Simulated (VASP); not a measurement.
# HfS2 with PBE: from relaxation to properties

Aim: relax HfS2 with PBE, compute its properties on that cell and hold them against experiment. The steps: full relaxation (PBE), second relaxation, density, ELF and potential (PBE), band structure (PBE), density of states (PBE), zone-centre phonons (PBE), response to an electric field (PBE) and optical spectrum (PBE). The start is a computed cell from the Materials Project.

Program: VASP 6.6.1. Level of theory: PBE; plane waves and PAW (Hf_pv, S). Results are calculated unless marked as measured.

**Measured values to reproduce.**

For HfS2, 1T layered (bulk crystal), “Stress-Tuned Optical Transitions in Layered 1T-MX2 (M=Hf, Zr, Sn; X=S, Se) Crystals” (2022, pmc:9565717) quotes earlier work: lattice constant a (a, quoted experimental value) 3.63 Å [Literature value; measurement temperature not stated.]; lattice constant c (c, quoted experimental value) 5.86 Å [Literature value; measurement temperature not stated.].

For HfS2, 1T (CVT-grown single crystal with iodine transport agent, 300 K), “The effect of temperature and excitation energy on Raman scattering in bulk HfS2” (2022, arxiv:2212.05924) gives, by Raman scattering, 1.96 eV excitation: Raman mode (Eg (in-plane) at Gamma) 260.8 cm⁻¹; Raman mode (A1g (out-of-plane) at Gamma) 337.4 cm⁻¹.

## Step 1: Set-up

Before any relaxation, the start is as follows. The structure is trigonal, space group P-3m1 (No. 164). Conventional cell: a = 3.640 Å, b = 3.640 Å, c = 6.056 Å, α = 90.00°, β = 90.00°, γ = 120.00°. Nearest to Hf lie 6 S at 2.54 Å. S has 3 Hf at 2.54 Å nearest. Farther neighbours and most contacts between anions are not listed.

## Step 2: Full relaxation (PBE)

The start need not lie at this functional's minimum. ISIF = 3 frees volume, shape and positions, and EDIFFG sets the threshold on forces and stress at which the search stops. PBE, the usual starting point, adds the gradient of the density.

Contents of INCAR:

```
SYSTEM = HfS2
PREC = Accurate
ENCUT = 400
EDIFF = 1E-06
NELM = 100
ISMEAR = 0
SIGMA = 0.05
LREAL = .FALSE.
ALGO = Normal
GGA = PE
NBANDS = 17
LORBIT = 11
LWAVE = .FALSE.
LCHARG = .FALSE.
KPAR = 2
IBRION = 2
NSW = 60
ISIF = 3
EDIFFG = -0.01
```

Contents of POSCAR:

```
HfS2
1.0
    3.6396641800      0.0000000000      0.0000000000
   -1.8198320900      3.1520416411      0.0000000000
    0.0000000000      0.0000000000      6.0555624700
Hf S
1 2
Direct
    0.0000000000      0.0000000000      0.0000000000
    0.6666666700      0.3333333300      0.7639520500
    0.3333333300      0.6666666700      0.2360479500
```

Contents of KPOINTS:

```
Automatic mesh
0
Gamma
6 6 3
0 0 0
```

PAW data sets: Hf_pv and S (PBE family, release 64).

Started as:

```
$ mpirun -np 2 vasp_std
```

Output:

```text
[banner, memory and clock lines left out]
running    2 mpi-ranks, on    1 nodes
 distrk:  each k-point on    1 cores,    2 groups
 distr:  one band on    1 cores,    1 groups

 POSCAR found type information on POSCAR HfS
 POSCAR found :  2 types and       3 ions
 LDA part: xc-table for (Slater+PW92), standard interpolation
 POSCAR, INCAR and KPOINTS ok, starting setup
 FFT: planning ... GRIDC
 FFT: planning ... GRID_SOFT
 FFT: planning ... GRID
 WAVECAR not read
 entering main loop
       N       E                     dE             d eps       ncg     rms          rms(c)
DAV:   1     0.738878440656E+02    0.73888E+02   -0.97264E+03   610   0.934E+02
DAV:   2    -0.204640858746E+02   -0.94352E+02   -0.91272E+02   762   0.208E+02
DAV:   3    -0.246923685848E+02   -0.42283E+01   -0.42184E+01   810   0.409E+01
DAV:   4    -0.247392171033E+02   -0.46849E-01   -0.46825E-01   801   0.499E+00
DAV:   5    -0.247402974912E+02   -0.10804E-02   -0.10802E-02   819   0.685E-01    0.493E+01
DAV:   6    -0.229958073486E+02    0.17445E+01   -0.47431E+00   659   0.106E+01    0.365E+01
DAV:   7    -0.229621286578E+02    0.33679E-01   -0.17432E+00   747   0.758E+00    0.374E+00
DAV:   8    -0.228991945940E+02    0.62934E-01   -0.30463E-01   689   0.309E+00    0.172E+00
DAV:   9    -0.228962552058E+02    0.29394E-02   -0.27136E-02   752   0.101E+00    0.787E-01
DAV:  10    -0.228963863603E+02   -0.13115E-03   -0.32373E-03   743   0.300E-01    0.353E-01
DAV:  11    -0.228964555286E+02   -0.69168E-04   -0.11791E-04   766   0.777E-02    0.145E-01
DAV:  12    -0.228964588558E+02   -0.33272E-05   -0.24659E-05   712   0.274E-02    0.238E-02
DAV:  13    -0.228964621754E+02   -0.33196E-05   -0.75068E-06   686   0.153E-02    0.111E-02
DAV:  14    -0.228964624649E+02   -0.28951E-06   -0.86966E-07   631   0.592E-03
   1 F= -.22896462E+02 E0= -.22896462E+02  d E =-.228965E+02
 curvature:   0.00 expect dE= 0.000E+00 dE for cont linesearch  0.000E+00
 trial: gam= 0.00000 g(F)=  0.195E-02 g(S)=  0.180E-01 ort = 0.000E+00 (trialstep = 0.100E+01)
 search vector abs. value=  0.200E-01
 bond charge predicted
       N       E                     dE             d eps       ncg     rms          rms(c)
DAV:   1    -0.229554143672E+02   -0.58952E-01   -0.16426E+00   700   0.863E+00    0.354E+00
DAV:   2    -0.229110705932E+02    0.44344E-01   -0.91000E-02   673   0.191E+00    0.115E+00
DAV:   3    -0.228958785784E+02    0.15192E-01   -0.27515E-02   718   0.101E+00    0.752E-01
DAV:   4    -0.228948708920E+02    0.10077E-02   -0.24438E-03   831   0.330E-01    0.722E-01
DAV:   5    -0.228947866304E+02    0.84262E-04   -0.19480E-04   752   0.843E-02    0.966E-02
DAV:   6    -0.228947436086E+02    0.43022E-04   -0.13920E-04   728   0.746E-02    0.591E-02
DAV:   7    -0.228947450069E+02   -0.13983E-05   -0.56161E-06   769   0.168E-02    0.264E-02
DAV:   8    -0.228947457086E+02   -0.70172E-06   -0.28338E-06   656   0.101E-02
   2 F= -.22894746E+02 E0= -.22894746E+02  d E =0.171676E-02
[... from here on, the cycles between the ionic steps are left out ...]
   3 F= -.22900964E+02 E0= -.22900964E+02  d E =-.450156E-02
   4 F= -.22902133E+02 E0= -.22902133E+02  d E =-.116939E-02
   5 F= -.22903872E+02 E0= -.22903872E+02  d E =-.290806E-02
   6 F= -.22904964E+02 E0= -.22904964E+02  d E =-.109235E-02
   7 F= -.22907768E+02 E0= -.22907768E+02  d E =-.389556E-02
   8 F= -.22911277E+02 E0= -.22911277E+02  d E =-.740468E-02
   9 F= -.22910636E+02 E0= -.22910636E+02  d E =-.676425E-02
  10 F= -.22912092E+02 E0= -.22912092E+02  d E =-.822018E-02
  11 F= -.22912898E+02 E0= -.22912898E+02  d E =-.806022E-03
  12 F= -.22913229E+02 E0= -.22913229E+02  d E =-.113658E-02
  13 F= -.22914032E+02 E0= -.22914032E+02  d E =-.803116E-03
  14 F= -.22914657E+02 E0= -.22914657E+02  d E =-.142839E-02
  15 F= -.22914660E+02 E0= -.22914660E+02  d E =-.143103E-02
  16 F= -.22914660E+02 E0= -.22914660E+02  d E =-.143100E-02
 curvature:  -6.67 expect dE=-0.183E-03 dE for cont linesearch -0.294E-05
 ZBRENT: accuracy reached
 trial: gam= 0.00000 g(F)=  0.172E-04 g(S)=  0.102E-04 ort = 0.728E-04 (trialstep = 0.665E+00)
 search vector abs. value=  0.274E-04
 bond charge predicted
       N       E                     dE             d eps       ncg     rms          rms(c)
DAV:   1    -0.229146828415E+02   -0.22409E-04   -0.62238E-04   581   0.156E-01    0.393E-02
DAV:   2    -0.229146773280E+02    0.55135E-05   -0.41220E-05   788   0.360E-02    0.146E-02
DAV:   3    -0.229146759377E+02    0.13903E-05   -0.20656E-06   597   0.956E-03    0.869E-03
DAV:   4    -0.229146750819E+02    0.85572E-06   -0.13163E-06   506   0.798E-03
  17 F= -.22914675E+02 E0= -.22914675E+02  d E =-.152426E-04
 trial-energy change:   -0.000015  1 .order   -0.000016   -0.000018   -0.000014
 step:   2.6496(harm=  2.6496)  dis= 0.00171  next Energy=   -22.914696 (dE=-0.363E-04)
 reached required accuracy - stopping structural energy minimisation
```

The job ended after 2.5 min (2 MPI ranks of AMD EPYC 7R43, shared host; peak memory 0.26 GiB).

The logs omit lines about the potential files and the build; timing stands in the text.

OUTCAR, selected parts (step 2):

```text
ion  position               nearest neighbor table
   1  0.000  0.000  0.000-   2 2.54   3 2.54   3 2.54   2 2.54   2 2.54   3 2.54
   2  0.667  0.333  0.764-   1 2.54   1 2.54   1 2.54
   3  0.333  0.667  0.236-   1 2.54   1 2.54   1 2.54

  LATTYP: Found a hexagonal cell.
 ALAT       =     3.6396641800
 C/A-ratio  =     1.6637695596

 Subroutine GETGRP returns: Found 12 space group operations
 (whereof 12 operations were pure point group operations)

The static configuration has the point symmetry D_3d.

 Found     17 irreducible k-points:

   k-points           NKPTS =     17   k-points in BZ     NKDIM =     17   number of bands    NBANDS=     17

   dimension x,y,z NGX =    24 NGY =   24 NGZ =   40
   dimension x,y,z NGXF=    48 NGYF=   48 NGZF=   80

   ENCUT  =  400.0 eV  29.40 Ry    5.42 a.u.   5.94  5.94  9.88*2*pi/ulx,y,z

   NELECT =      22.0000    total number of electrons

 k-points in reciprocal lattice and weights: Automatic mesh
   0.00000000  0.00000000  0.00000000       0.009
   0.16666667 -0.00000000  0.00000000       0.056
   0.33333333 -0.00000000  0.00000000       0.056
   0.50000000  0.00000000  0.00000000       0.028
   0.16666667  0.16666667  0.00000000       0.056
   0.33333333  0.16666667  0.00000000       0.111
   0.33333333  0.33333333  0.00000000       0.019
   0.00000000  0.00000000  0.33333333       0.019
   0.16666667 -0.00000000  0.33333333       0.056
[...]
-0.16666667  0.50000000  0.33333333       0.111
   0.33333333  0.33333333  0.33333333       0.037

 average (electrostatic) potential at core
       1 -40.4797       2 -88.3108       3 -88.3108

 E-fermi :   2.3366

 k-point     1 :       0.0000    0.0000    0.0000
  band No.  band energies     occupation
    ...
      7      -0.5954      2.00000
      8      -0.5954      2.00000
      9       1.6343      2.00000
     10       2.0123      2.00000
     11       2.0123      2.00000
     12       4.0872      0.00000
     13       4.0872      0.00000
     14       4.7220      0.00000
     15       7.3367      0.00000
     16       7.6861      0.00000
    ...

 k-point     2 :       0.1667   -0.0000    0.0000
  band No.  band energies     occupation
    ...
      7      -0.9883      2.00000
      8      -0.4488      2.00000
      9       0.5036      2.00000
     10       1.4377      2.00000
     11       1.8289      2.00000
     12       3.9811      0.00000
     13       4.8380      0.00000
     14       5.1929      0.00000
     15       7.0976      0.00000
     16       7.6218      0.00000
    ...

 k-point     3 :       0.3333   -0.0000    0.0000
  band No.  band energies     occupation
    ...
      7      -1.0597      2.00000
      8      -0.6448      2.00000
      9      -0.3049      2.00000
     10       0.9563      2.00000
     11       1.1730      2.00000
     12       3.5370      0.00000
     13       5.7165      0.00000
     14       5.9529      0.00000
     15       7.8987      0.00000
     16       8.0002      0.00000
    ...

  Total        0.0125198      0.0125198     -0.0079743      0.0000000     -0.0000000     -0.0000000
  in kB        0.2633191      0.2633191     -0.1677182      0.0000000     -0.0000000     -0.0000000
  external PRESSURE =       0.1196400 kB  Pullay stress =       0.0000000 kB

  energy-cutoff  :      400.00
  volume of cell :       76.18
      direct lattice vectors                 reciprocal lattice vectors
     3.646812452 -0.000000000 -0.000000000     0.274212072  0.158316414  0.000000000
    -1.823406226  3.158232226 -0.000000000     0.000000000  0.316632828  0.000000000
    -0.000000000 -0.000000000  6.614049947     0.000000000  0.000000000  0.151193294

 POSITION                                       TOTAL-FORCE (eV/Angst)
 -----------------------------------------------------------------------------------
     -1.82341      3.15823     -0.00000        -0.000000     -0.000000      0.000000
      1.82341      1.05274      5.17121        -0.000000     -0.000000      0.009874
     -0.00000      2.10549      1.44284         0.000000      0.000000     -0.009874
 -----------------------------------------------------------------------------------
    total drift:                               -0.000000      0.000000     -0.000000

  FREE ENERGIE OF THE ION-ELECTRON SYSTEM (eV)
  ---------------------------------------------------
  free  energy   TOTEN  =       -22.9146750819 eV

  energy  without entropy=      -22.9146750819  energy(sigma->0) =      -22.91467508

 reached required accuracy - stopping structural energy minimisation

 total charge
# of ion       s       p       d       tot
------------------------------------------
    1        0.309   6.515   1.415   8.239
    2        1.340   2.427   0.000   3.768
    3        1.340   2.427   0.000   3.768
--------------------------------------------------
tot          2.989  11.370   1.415  15.775

[... 3 further parts left out ...]
```

CONTCAR:

```
HfS2
   1.00000000000000
     3.6468124521414147   -0.0000000000000000   -0.0000000000000000
    -1.8234062260707073    3.1582322263675073   -0.0000000000000000
    -0.0000000000000000   -0.0000000000000000    6.6140499468436644
  Hf              S
     1     2
Direct
     0.0000000000000000    1.0000000000000000    0.0000000000000000
     0.6666666699999979    0.3333333300000021    0.7818515311612846
     0.3333333300000021    0.6666666699999979    0.2181484688387155
```

The gap is read on the k-mesh alone, so it is an upper bound where the band edges lie off the mesh. The bonds form layers, held to each other by dispersion, which PBE lacks, so the spacing between them is unreliable. Harder data sets than Hf_pv exist (the GW ones), and pressures, volumes and forces can shift noticeably with them. After so large a change of volume the plane waves of the start cell no longer fit, so the final stress carries a basis-set error. The run keeps the 12 symmetry operations of its start, so it cannot find a distortion of lower symmetry.

The steps of the relaxation:

```csv
step,energy less that of the first step (eV),largest force (eV/Å),pressure (GPa),volume (Å³)
1,0.0000,0.1422,1.36,69.47
2,0.0017,0.2969,-1.56,71.47
3,-0.0045,0.0631,-0.03,70.38
4,-0.0057,0.0750,0.02,70.48
5,-0.0074,0.1102,0.16,70.76
6,-0.0085,0.0991,0.16,70.99
7,-0.0113,0.0641,0.15,71.68
8,-0.0148,0.0080,0.17,73.05
9,-0.0142,0.1625,0.33,75.84
10,-0.0156,0.0937,0.28,74.47
11,-0.0164,0.0497,0.00,75.00
12,-0.0168,0.0015,-0.31,75.64
13,-0.0176,0.0054,-0.21,75.81
14,-0.0182,0.0127,-0.01,76.13
15,-0.0182,0.0131,0.00,76.15
16,-0.0182,0.0133,0.02,76.16
17,-0.0182,0.0099,0.01,76.18
```

```csv
"conventional cell, symmetrised",before,after,change
a (Å),3.640,3.647,+0.2 %
b (Å),3.640,3.647,+0.2 %
c (Å),6.056,6.614,+9.2 %
volume (Å³/atom),23.16,25.39,+9.7 %
```

The atoms that moved most (Å, as changes of fractional coordinates times the final cell):

```csv
atom,dx,dy,dz,length
S3,0.000,0.000,-0.118,0.118
S2,0.000,0.000,0.118,0.118
```

The relaxed structure:

```
Hf S
1.0
     3.64681    0.00000    0.00000
    -1.82341    3.15823    0.00000
     0.00000    0.00000    6.61405
Hf S
1 2
Direct
  0.00000 0.00000 0.00000
  0.66667 0.33333 0.78185
  0.33333 0.66667 0.21815
```

A gap read on the k-mesh alone can miss the band edges.

Numbers from this step:

* electrons: 22
* bands: 17
* irreducible k-points: 17
* symmetry operations: 12
* free energy (TOTEN): -22.91 eV
* Fermi energy: 2.337 eV
* pressure: 0.01196 GPa
* metallic: no
* valence top at k: 0, 0, 0
* conduction bottom at k: 0.5, 0, 0.3333
* least direct gap at k: 0, 0, 0
* SCF cycles over all ionic steps: 125
* gap on the k-mesh: 1.277 eV
* least direct gap on the k-mesh: 2.075 eV

It ends with a largest force of 0.010 eV/Å and a pressure of 0.01 GPa.

[end of part 1 of 7]

[Lines on the potential files, build, host, timing and source positions are cut from VASP's logs without a mark.]

[Logs are printed without paths, hosts, clocks, repeated set-up lines and the standing remarks that a program may print on its own settings, such as how far it seeks lower states.]

[Hosts, paths, dates, database ids (printed as entryN), source tags and the programs' standing remarks are cut or masked in the printed files.]

[A measured line is paired with the nearest computed mode of its activity, which favours agreement.]

[In band tables of VASP the shares of atoms and orbitals are scaled to a sum of 1 inside the atoms' spheres.]
